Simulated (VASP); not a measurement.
# BAsO4 (P1) in VASP: further runs, part 2 of 2

VASP 6.6.1.

## Step 3: Single point, PBE

Input file INCAR:

```
ALGO     = Normal         # electronic algorithm
EDIFF    = 1E-6           # SCF threshold, eV
ENCUT    = 520            # plane-wave cutoff, eV
GGA      = PE             # functional
ISIF     = 2              # what is computed and relaxed
ISMEAR   = -1             # smearing method
LASPH    = True           # aspherical terms in the spheres
LCHARG   = False          # write CHGCAR
LREAL    = False          # projectors in reciprocal space
LWAVE    = False          # write WAVECAR
NBANDS   = 63             # bands
NELM     = 60             # most SCF steps
PREC     = Accurate       # precision mode
SIGMA    = 0.02           # smearing width, eV
```

Input file KPOINTS:

```
Automatic mesh
0
Gamma
  2 2 2
  0.5 0.5 0.5
```

Input file POSCAR:

```
BAsO4
1.0
   -4.4580000000      0.0000000000      0.0000000000
    0.0000000000      0.0000000000     -6.7960000000
    2.2290000000     -6.6870000000      3.3980000000
B As O
3 3 12
Direct
    0.5005776881      0.2461752762      0.9991683864
    0.1668330342      0.9172236824      0.3326907432
    0.8378471661      0.5805039952      0.6654614924
    0.6673568865      0.6671615103      0.3304701660
    0.3357891431      0.3326025100      0.6693606999
   -0.0030232541      0.0000014135      0.0000019441
    0.4163863466      0.4474631360      0.1476416928
    0.0795406759      0.1100279508      0.4794119934
    0.7443137431      0.7765581689      0.8141434126
    0.7652238672      0.1795121573      0.1029013010
    0.4442495140      0.8475459709      0.4392370271
    0.1134027965      0.5195034664      0.7815790339
    0.2535690145      0.9717539504      0.1922815911
    0.9187940781      0.6349906101      0.5222969942
    0.5874471362      0.2952047538      0.8508992074
    0.8940253477      0.7403997193      0.2229448183
    0.5635257963      0.4098183412      0.5635127860
    0.2153940482      0.0724395977      0.8857432331
```

Potentials or basis: VASP PAW PBE potentials, release 64 (B, As, O).

On the command line:

```
cat potpaw_PBE.64/B/POTCAR potpaw_PBE.64/As/POTCAR potpaw_PBE.64/O/POTCAR > POTCAR
mpirun -np 1 vasp_std > vasp.out
```

OUTCAR:

```text
EDIFF = 1E-6
   ENCUT = 520
   GGA = PE
   ISIF = 2
   ISMEAR = -1
   LASPH = True
   LREAL = False
   NELM = 60
   PREC = Accurate

 ion  position               nearest neighbor table
   1  0.501  0.246  0.999-  10 1.42  15 1.48   7 1.49  18 1.50
   2  0.167  0.917  0.333-  13 1.45   8 1.46  16 1.47  11 1.48
   3  0.838  0.581  0.665-  14 1.45  17 1.46  12 1.48   9 1.49
   4  0.667  0.667  0.330-   7 1.66  11 1.67  16 1.68  14 1.70
   5  0.336  0.333  0.669-  15 1.66  17 1.69   8 1.70  12 1.70
   6  0.997  0.000  0.000-  10 1.68   9 1.68  18 1.69  13 1.70
   7  0.416  0.447  0.148-   1 1.49   4 1.66
   8  0.080  0.110  0.479-   2 1.46   5 1.70
   9  0.744  0.777  0.814-   3 1.49   6 1.68
  10  0.765  0.180  0.103-   1 1.42   6 1.68
  11  0.444  0.848  0.439-   2 1.48   4 1.67
  12  0.113  0.520  0.782-   3 1.48   5 1.70
  13  0.254  0.972  0.192-   2 1.45   6 1.70
  14  0.919  0.635  0.522-   3 1.45   4 1.70
  15  0.587  0.295  0.851-   1 1.48   5 1.66
  16  0.894  0.740  0.223-   2 1.47   4 1.68
  17  0.564  0.410  0.564-   3 1.46   5 1.69
  18  0.215  0.072  0.886-   1 1.50   6 1.69

  LATTYP: Found a body centered orthorhombic cell.
 ALAT       =     4.4580000000
 B/A-ratio  =     1.5244504262
 C/A-ratio  =     3.0000000000

  Lattice vectors:

 A1 = (  -2.2290000000,   6.6870000000,  -3.3980000000)
 A2 = (   2.2290000000,   6.6870000000,   3.3980000000)
 A3 = (   2.2290000000,  -6.6870000000,  -3.3980000000)

Analysis of symmetry for initial positions (statically):
=====================================================================
 Subroutine PRICEL returns:
 Original cell was already a primitive cell.

 Routine SETGRP: Setting up the symmetry group for a
 body centered orthorhombic supercell.

 Subroutine GETGRP returns: Found  1 space group operations
 (whereof  1 operations were pure point group operations)
 out of a pool of  8 trial point group operations.

The static configuration has the point symmetry C_1 .

Analysis of symmetry for dynamics (positions and initial velocities):
=====================================================================
 Subroutine PRICEL returns:
 Original cell was already a primitive cell.

 Routine SETGRP: Setting up the symmetry group for a
 body centered orthorhombic supercell.

 Subroutine GETGRP returns: Found  1 space group operations
 (whereof  1 operations were pure point group operations)
 out of a pool of  8 trial point group operations.

The dynamic configuration has the point symmetry C_1 .

 Subroutine INISYM returns: Found  1 space group operations
 (whereof  1 operations are pure point group operations),
 and found     1 'primitive' translations

----------------------------------------------------------------------------------------

                                     Primitive cell

  volume of cell :     202.5932

  direct lattice vectors                    reciprocal lattice vectors
    -4.458000000  0.000000000  0.000000000    -0.224315837 -0.074771946  0.000000000
     0.000000000  0.000000000 -6.796000000     0.000000000 -0.074771946 -0.147145380
     2.229000000 -6.687000000  3.398000000     0.000000000 -0.149543891  0.000000000

[... 75 lines left out ...]
 -0.250000 -0.250000  0.000000      2.000000
  0.250000  0.250000  0.500000      2.000000
  0.250000 -0.250000  0.250000      2.000000
 -0.250000 -0.250000  0.250000      2.000000
 -0.250000  0.250000  0.000000      2.000000
   k-points           NKPTS =      8   k-points in BZ     NKDIM =      8   number of bands    NBANDS=     63
   number of dos      NEDOS =    301   number of ions     NIONS =     18
   total plane-waves  NPLWV = 116640
   dimension x,y,z NGX =    36 NGY =   54 NGZ =   60
   dimension x,y,z NGXF=    72 NGYF=  108 NGZF=  120
   ions per type =               3   3  12
   NGX,Y,Z   is equivalent  to a cutoff of  13.42, 13.21, 12.75 a.u.
   NGXF,Y,Z  is equivalent  to a cutoff of  26.85, 26.42, 25.49 a.u.
 SYSTEM =  unknown system
   PREC   = accura    normal or accurate (medium, high low for compatibility)
   ISTART =      0    job   : 0-new  1-cont  2-samecut
   ICHARG =      2    charge: 1-file 2-atom 10-const
   ISPIN  =      1    spin polarized calculation?
   LNONCOLLINEAR =      F non collinear calculations
   LSORBIT =      F    spin-orbit coupling
   LASPH  =      T    aspherical Exc in radial PAW
   ENCUT  =  520.0 eV  38.22 Ry    6.18 a.u.   8.29 12.64 14.55*2*pi/ulx,y,z
   NELM   =     60;   NELMIN=  2; NELMDL= -5     # of ELM steps
   EDIFF  = 0.1E-05   stopping-criterion for ELM
   LREAL  =      F    real-space projection
   EDIFFG = 0.1E-04   stopping-criterion for IOM
   NSW    =      0    number of steps for IOM
   IBRION =     -1    ionic relax: 0-MD 1-quasi-New 2-CG
   NFREE  =      0    steps in history (QN), initial steepest desc. (CG)
   ISIF   =      2    stress and relaxation
   ISYM   =      2    0-nonsym 1-usesym 2-fastsym
   POTIM  = 0.5000    time-step for ionic-motion
   TEBEG  =    0.0;   TEEND  =   0.0 temperature during run
   PSTRESS=    0.0 pullay stress
   NELECT =      96.0000    total number of electrons
   NUPDOWN=      -1.0000    fix difference up-down
   EMIN   =  10.00;   EMAX   =-10.00  energy-range for DOS
   EFERMI =   0.00;   METHOD = LEGACY
   ISMEAR =    -1;   SIGMA  =   0.02  broadening in eV -4-tet -1-fermi 0-gaus
   EFERMI_NEDOS =   21; number of points for ismear=-14 and -15
   IALGO  =     38    algorithm
   IMIX   =      4    mixing-type and parameters
     AMIX     =   0.40;   BMIX     =  1.00
     AMIX_MAG =   1.60;   BMIX_MAG =  1.00
  volume/ion in A,a.u.               =      11.26        75.95
  Fermi-wavevector in a.u.,A,eV,Ry     =   1.276312  2.411881 22.163528  1.628973
  Thomas-Fermi vector in A             =   2.408976
   LORBIT       =      0    0 simple, 1 ext, 2 COOP (PROOUT), +10 PAW based schemes
   GGA     = PE    functional components
   LHFCALC =     F    Hartree Fock is set to
   AEXX    =    0.0000 exact exchange contribution
   IVDW    =     0    specifies the selected vdW correction
   LEPSILON=     F    determine dielectric tensor
   LRPA    =     F    only Hartree local field effects (RPA)
 non-spin polarized calculation
  energy-cutoff  :      520.00
  volume of cell :      202.59
 maximum number of plane-waves:      5461
 NGX is ok and might be reduce to    36
   NGX = 17   NGY = 25   NGZ = 29

 number of electron      95.9999996 magnetization

 Free energy of the ion-electron system (eV)
  ---------------------------------------------------
  ext. energy  EPLUGINS =         0.00000000
  ---------------------------------------------------
  free energy    TOTEN  =      -123.01831694 eV

  energy without entropy =     -123.01831694  energy(sigma->0) =     -123.01831694

 E-fermi :   0.8957     XC(G=0):  -9.6753

 val. band max:        0.4169565753   @ k =  -0.2500  -0.2500   0.0000
 cond. band min:       5.9061353709   @ k =  -0.2500   0.2500   0.0000
 fundamental gap:      5.4891787956
 Fermi energy:         0.8956524833

 k-point     1 :       0.2500    0.2500    0.2500
  band No.  band energies     occupation
      1     -19.6125      2.00000
      2     -19.5097      2.00000
      3     -19.2681      2.00000
      4     -18.1404      2.00000
      5     -17.8458      2.00000
      6     -17.7239      2.00000
[... 493 lines left out ...]
     59       9.8802      0.00000
     60      10.2835      0.00000
 [bands above 60 left out]

------------------------ aborting loop because EDIFF is reached ----------------------------------------

  FORCE on cell =-STRESS in cart. coord.  units (eV):
  Direction    XX          YY          ZZ          XY          YZ          ZX
  --------------------------------------------------------------------------------------
  -------------------------------------------------------------------------------------
  Total       13.6661541     12.9137974     10.2656806     -0.2433542     -0.3166335     -0.5163419
  in kB      108.0767155    102.1268162     81.1845845     -1.9245301     -2.5040485     -4.0834118
  external PRESSURE =      97.1293720 kB  Pullay stress =       0.0000000 kB

 VOLUME and BASIS-vectors are now :
 -----------------------------------------------------------------------------
  energy-cutoff  :      520.00
  volume of cell :      202.59
      direct lattice vectors                 reciprocal lattice vectors
    -4.458000000  0.000000000  0.000000000    -0.224315837 -0.074771946  0.000000000
     0.000000000  0.000000000 -6.796000000     0.000000000 -0.074771946 -0.147145380
     2.229000000 -6.687000000  3.398000000     0.000000000 -0.149543891  0.000000000

 POSITION                                       TOTAL-FORCE (eV/Angst)
 -----------------------------------------------------------------------------------
     -0.00443     -6.68144      1.72217         0.693224      0.518451     -0.662028
     -0.00217     -2.22470     -5.10297        -0.062300     -0.304807      0.268250
     -2.25181     -4.44994     -1.68387         0.400232     -0.661767     -0.319435
     -2.23846     -2.20985     -3.41109        -0.508816     -0.908609      0.255683
     -0.00494     -4.47602      0.01412         0.600949      0.756880     -0.620020
     -4.44452     -0.00001     -0.00000        -0.430076      0.355441      0.423418
[... 10 lines left out ...]
     -1.25613     -3.76821     -0.87031        -0.413418      0.878703     -0.417285
      1.01409     -5.92296      2.51746        -0.784007     -0.211761     -0.914397
 -----------------------------------------------------------------------------------
    total drift:                               -0.000065      0.000458      0.000457

  FREE ENERGIE OF THE ION-ELECTRON SYSTEM (eV)
  ---------------------------------------------------
  free  energy   TOTEN  =      -123.0183169380 eV

  energy  without entropy=     -123.0183169380  energy(sigma->0) =     -123.01831694
```

It took 2.2 min on 1 thread of Intel Xeon Platinum 8259CL at 2.50GHz (Skylake/Cascade Lake), shared host; peak memory 0.36 GiB.

What came out:

- Free energy: -123.0183 eV
- Pressure: 9.7 GPa
- Largest force: 2.272 eV/Å
- Band gap on the k mesh: 5.49 eV

Forces on the atoms (eV/Å):
```
B    0.693  0.518 -0.662
B   -0.062 -0.305  0.268
B    0.400 -0.662 -0.319
As  -0.509 -0.909  0.256
As   0.601  0.757 -0.620
As  -0.430  0.355  0.423
O    0.824  1.505  1.488
O    0.638 -0.030  0.419
O    0.438  0.395  0.741
O    0.275 -1.112 -0.353
O    1.123 -0.605 -1.149
O    0.336  0.152 -0.596
O   -0.793  0.275  0.175
O   -0.827 -0.100  0.647
O   -0.802 -1.386  1.389
O   -0.708  0.484 -0.775
O   -0.413  0.879 -0.417
O   -0.784 -0.212 -0.914
```

Stress tensor (GPa, compression positive):
```
10.81 -0.19 -0.41
-0.19 10.21 -0.25
-0.41 -0.25  8.12
```

Levels at points of the mesh, in eV from the valence-band top:
| k point | band 46 | band 47 | band 48 | band 49 | band 50 | band 51 |
| --- | --- | --- | --- | --- | --- | --- |
| (0.25, 0.25, 0.25) | -0.14 | -0.10 | -0.02 | 5.75 | 5.88 | 6.18 |

Caveat: the k mesh is coarse (spacing up to 0.74 Å⁻¹), so the values aren't converged; forces of over 1 eV/Å show positions far from the minimum, so gaps and moduli don't describe the material at rest. A k mesh can miss the band edges.

## Step 4: Single point, PBE

Input file INCAR:

```
  PREC = Accurate
  ENCUT = 520
  EDIFF = 1E-7
  ISMEAR = -1
  SIGMA = 0.02
  LREAL = F
  LASPH = T
  NELM = 60
  ALGO = Normal
  ISIF = 2
  LWAVE = F
  LCHARG = F
  GGA = PE
  NBANDS = 63
```

KPOINTS is that of step 3.

Input file POSCAR:

```
BAsO4
1.0
   -4.4580000000      0.0000000000      0.0000000000
    0.0000000000      0.0000000000     -6.7960000000
    2.2290000000     -6.6870000000      3.3980000000
B As O
3 3 12
Direct
    0.4958548677      0.2497668508      1.0004957380
    0.1658070136      0.9181814505      0.3324520712
    0.8347943771      0.5824976585      0.6667722447
    0.6680378346      0.6692464712      0.3358352026
    0.3352489158      0.3315803712      0.6642972933
   -0.0049262749     -0.0008454773      0.0009841483
    0.4061380290      0.4438028751      0.1420154030
    0.0827053238      0.1081059603      0.4711854344
    0.7436216540      0.7763785996      0.7991185883
    0.7639087782      0.1815775648      0.1080023927
    0.4352297742      0.8569595987      0.4483473905
    0.1006838642      0.5154632462      0.7767104830
    0.2519212651      0.9622249607      0.1891161956
    0.9347946762      0.6271811140      0.5255844175
    0.5903772245      0.3114738177      0.8646342156
    0.9037504112      0.7388520218      0.2257493644
    0.5698215194      0.4055222268      0.5538817108
    0.2271198594      0.0722438207      0.8906147749
```

On the command line:

```
cat potpaw_PBE.64/B/POTCAR potpaw_PBE.64/As/POTCAR potpaw_PBE.64/O/POTCAR > POTCAR
mpirun -np 1 vasp_std > vasp.out
```

Wall time 2.3 min (1 thread of Intel Xeon Platinum 8259CL at 2.50GHz (Skylake/Cascade Lake), shared host); peak memory 0.36 GiB.

Results (log left out):

- Free energy: -122.9230 eV
- Pressure: 7.4 GPa
- Largest force: 1.997 eV/Å
- Band gap on the k mesh: 4.75 eV

Forces on the atoms (eV/Å):
```
B    0.146  0.118 -0.226
B   -0.282 -0.072  0.880
B   -0.491  0.290  0.248
As   0.109 -0.519  0.556
As  -0.034 -0.553 -0.661
As  -0.255  0.834  0.030
O    0.536 -1.138 -0.090
O    1.516 -1.190 -0.521
O    1.120 -1.549 -0.315
O   -0.391 -0.597 -0.010
O   -1.371 -0.010  0.473
O   -0.925 -0.287  0.328
O   -1.095  1.034 -0.298
O   -0.309  1.727 -0.829
O   -0.592  1.007  0.318
O    0.884  0.476  0.047
O    1.157  0.249  0.392
O    0.278  0.181 -0.323
```

Stress tensor (GPa, compression positive):
```
 8.15 -1.15  0.22
-1.15  7.98  0.08
 0.22  0.08  5.96
```

Levels at points of the mesh, in eV from the valence-band top:
| k point | band 46 | band 47 | band 48 | band 49 | band 50 | band 51 |
| --- | --- | --- | --- | --- | --- | --- |
| (0.25, 0.25, 0.25) | -0.15 | -0.13 | -0.02 | 4.94 | 5.10 | 5.35 |

Caveat: the k mesh is coarse (spacing up to 0.74 Å⁻¹), so the values aren't converged; forces of over 1 eV/Å show positions far from the minimum, so gaps and moduli don't describe the material at rest.

## Step 5: Single point, PBE

Input file INCAR:

```
SYSTEM = BAsO4
  ALGO = Normal
  EDIFF = 1E-6
  ENCUT = 520
  GGA = PE
  ISIF = 2
  ISMEAR = -1
  LASPH = .True.
  LCHARG = .False.
  LREAL = .False.
  LWAVE = .False.
  NBANDS = 63
  NELM = 80
  PREC = Accurate
  SIGMA = 0.02
```

KPOINTS is that of step 4.

Input file POSCAR:

```
BAsO4
1.0
   -4.4580000000      0.0000000000      0.0000000000
    0.0000000000      0.0000000000     -6.7960000000
    2.2290000000     -6.6870000000      3.3980000000
B As O
3 3 12
Direct
    0.4972906386      0.2473989884      0.9975234036
    0.1670855391      0.9082585889      0.3303370719
    0.8329492298      0.5841804489      0.6702537760
    0.6669354718      0.6653778762      0.3333770001
    0.3322888440      0.3347151131      0.6689249290
    0.0010865859      0.0007103562     -0.0031269628
    0.4202442799      0.4325381147      0.1527528039
    0.0804845222      0.1073828109      0.4897079408
    0.7395544340      0.7668726945      0.8271712278
    0.7888323613      0.1934781712      0.1156449828
    0.4520743233      0.8578163949      0.4370315538
    0.1263224914      0.5351690505      0.7827957230
    0.2553212951      0.9544405860      0.1772334380
    0.9185122626      0.6258945000      0.5187710483
    0.5869823538      0.2792804587      0.8463761029
    0.8793455959      0.7528605720      0.2233017796
    0.5466042321      0.4125467013      0.5530895768
    0.2060729026      0.0848241951      0.8812611036
```

On the command line:

```
cat potpaw_PBE.64/B/POTCAR potpaw_PBE.64/As/POTCAR potpaw_PBE.64/O/POTCAR > POTCAR
mpirun -np 1 vasp_std > vasp.out
```

It took 2.2 min on 1 thread of Intel Xeon Platinum 8259CL at 2.50GHz (Skylake/Cascade Lake), shared host; peak memory 0.36 GiB.

The run converged. Its results:

```yaml
Free_energy: -122.9676 eV
Pressure: 7.0 GPa
Largest_force: 1.796 eV/Å
Band_gap_on_the_k_mesh: 5.29 eV
```

Forces in eV/Å, atoms in the order of the input:
```
B   -0.597 -0.301  0.438
B    0.166 -0.042 -1.788
B    0.369  0.082  0.039
As  -0.528  0.576  0.384
As  -0.376  0.152 -0.051
As   0.671 -0.278  0.176
O    0.936  0.098 -0.597
O    0.220  1.202  0.576
O   -0.070  0.830 -0.293
O    0.780  0.606 -0.049
O    0.981 -0.760  0.049
O    0.677  0.037  0.211
O   -0.299 -1.077  0.554
O   -0.498 -0.778  0.100
O   -0.645 -0.255 -0.542
O   -0.446  0.359  0.481
O   -0.849 -0.405 -0.057
O   -0.493 -0.045  0.369
```

Stress tensor (GPa, compression positive):
```
 7.62 -0.18 -0.80
-0.18  5.75  0.11
-0.80  0.11  7.55
```

Levels at points of the mesh, in eV from the valence-band top:
| k point | band 44 | band 45 | band 46 | band 47 | band 48 | band 49 | band 50 | band 51 | band 52 | band 53 |
| --- | --- | --- | --- | --- | --- | --- | --- | --- | --- | --- |
| (0.25, 0.25, 0.25) | -0.36 | -0.24 | -0.20 | -0.15 | -0.06 | 5.56 | 5.65 | 6.03 | 7.99 | 8.38 |

Caveat: the k mesh is coarse (spacing up to 0.74 Å⁻¹), so the values aren't converged; forces of over 1 eV/Å show positions far from the minimum, so gaps and moduli don't describe the material at rest.
